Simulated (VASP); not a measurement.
A run of VASP 6.6.1:

The input INCAR:

```
SYSTEM = YNi2B2C
  PREC = Accurate
  ENCUT = 580
  EDIFF = 1E-6
  ISMEAR = -1
  SIGMA = 0.05
  LREAL = .False.
  LASPH = .True.
  NELM = 100
  ALGO = Fast
  ISIF = 3
  LWAVE = .False.
  LCHARG = .False.
  ISPIN = 2
  MAGMOM = 0 1 1 0 0 0
  LORBIT = 11
  LMAXMIX = 4
  GGA = PE
  IBRION = 2
  NSW = 40
  EDIFFG = -0.005
```

File KPOINTS:

```
Automatic mesh
0
Gamma
  8 8 8
  0 0 0
```

File POSCAR:

```
YNi2B2C
1.0
   -1.7743950000      1.7743950000      5.1862560000
    1.7743950000     -1.7743950000      5.1862560000
    1.7743950000      1.7743950000     -5.1862560000
Y Ni C B
1 2 1 2
Direct
    0.5000000000      0.5000000000      0.0000000000
    0.2500000000      0.7500000000      0.5000000000
    0.7500000000      0.2500000000      0.5000000000
    0.0000000000      0.0000000000      0.0000000000
    0.8560980000      0.8560980000      0.0000000000
    0.1439020000      0.1439020000      0.0000000000
```

Potentials or basis: VASP PAW PBE potentials, release 64 (Y_sv, Ni, C, B).

Launch:

```bash
$ cat potpaw_PBE.64/Y_sv/POTCAR potpaw_PBE.64/Ni/POTCAR potpaw_PBE.64/C/POTCAR potpaw_PBE.64/B/POTCAR > POTCAR
$ mpirun -np 1 vasp_std > vasp.out
```

Hardware: 1 thread of Intel(R) Xeon(R) Platinum 8559C (Emerald Rapids) (shared host).

Problem. How long does it take, and how much memory?

Solution. It took 41 min on 1 thread of Intel(R) Xeon(R) Platinum 8559C (Emerald Rapids), with other jobs on the host, peak memory 0.61 GiB. Counts: scf iterations 90, k points 59, ion steps 7.
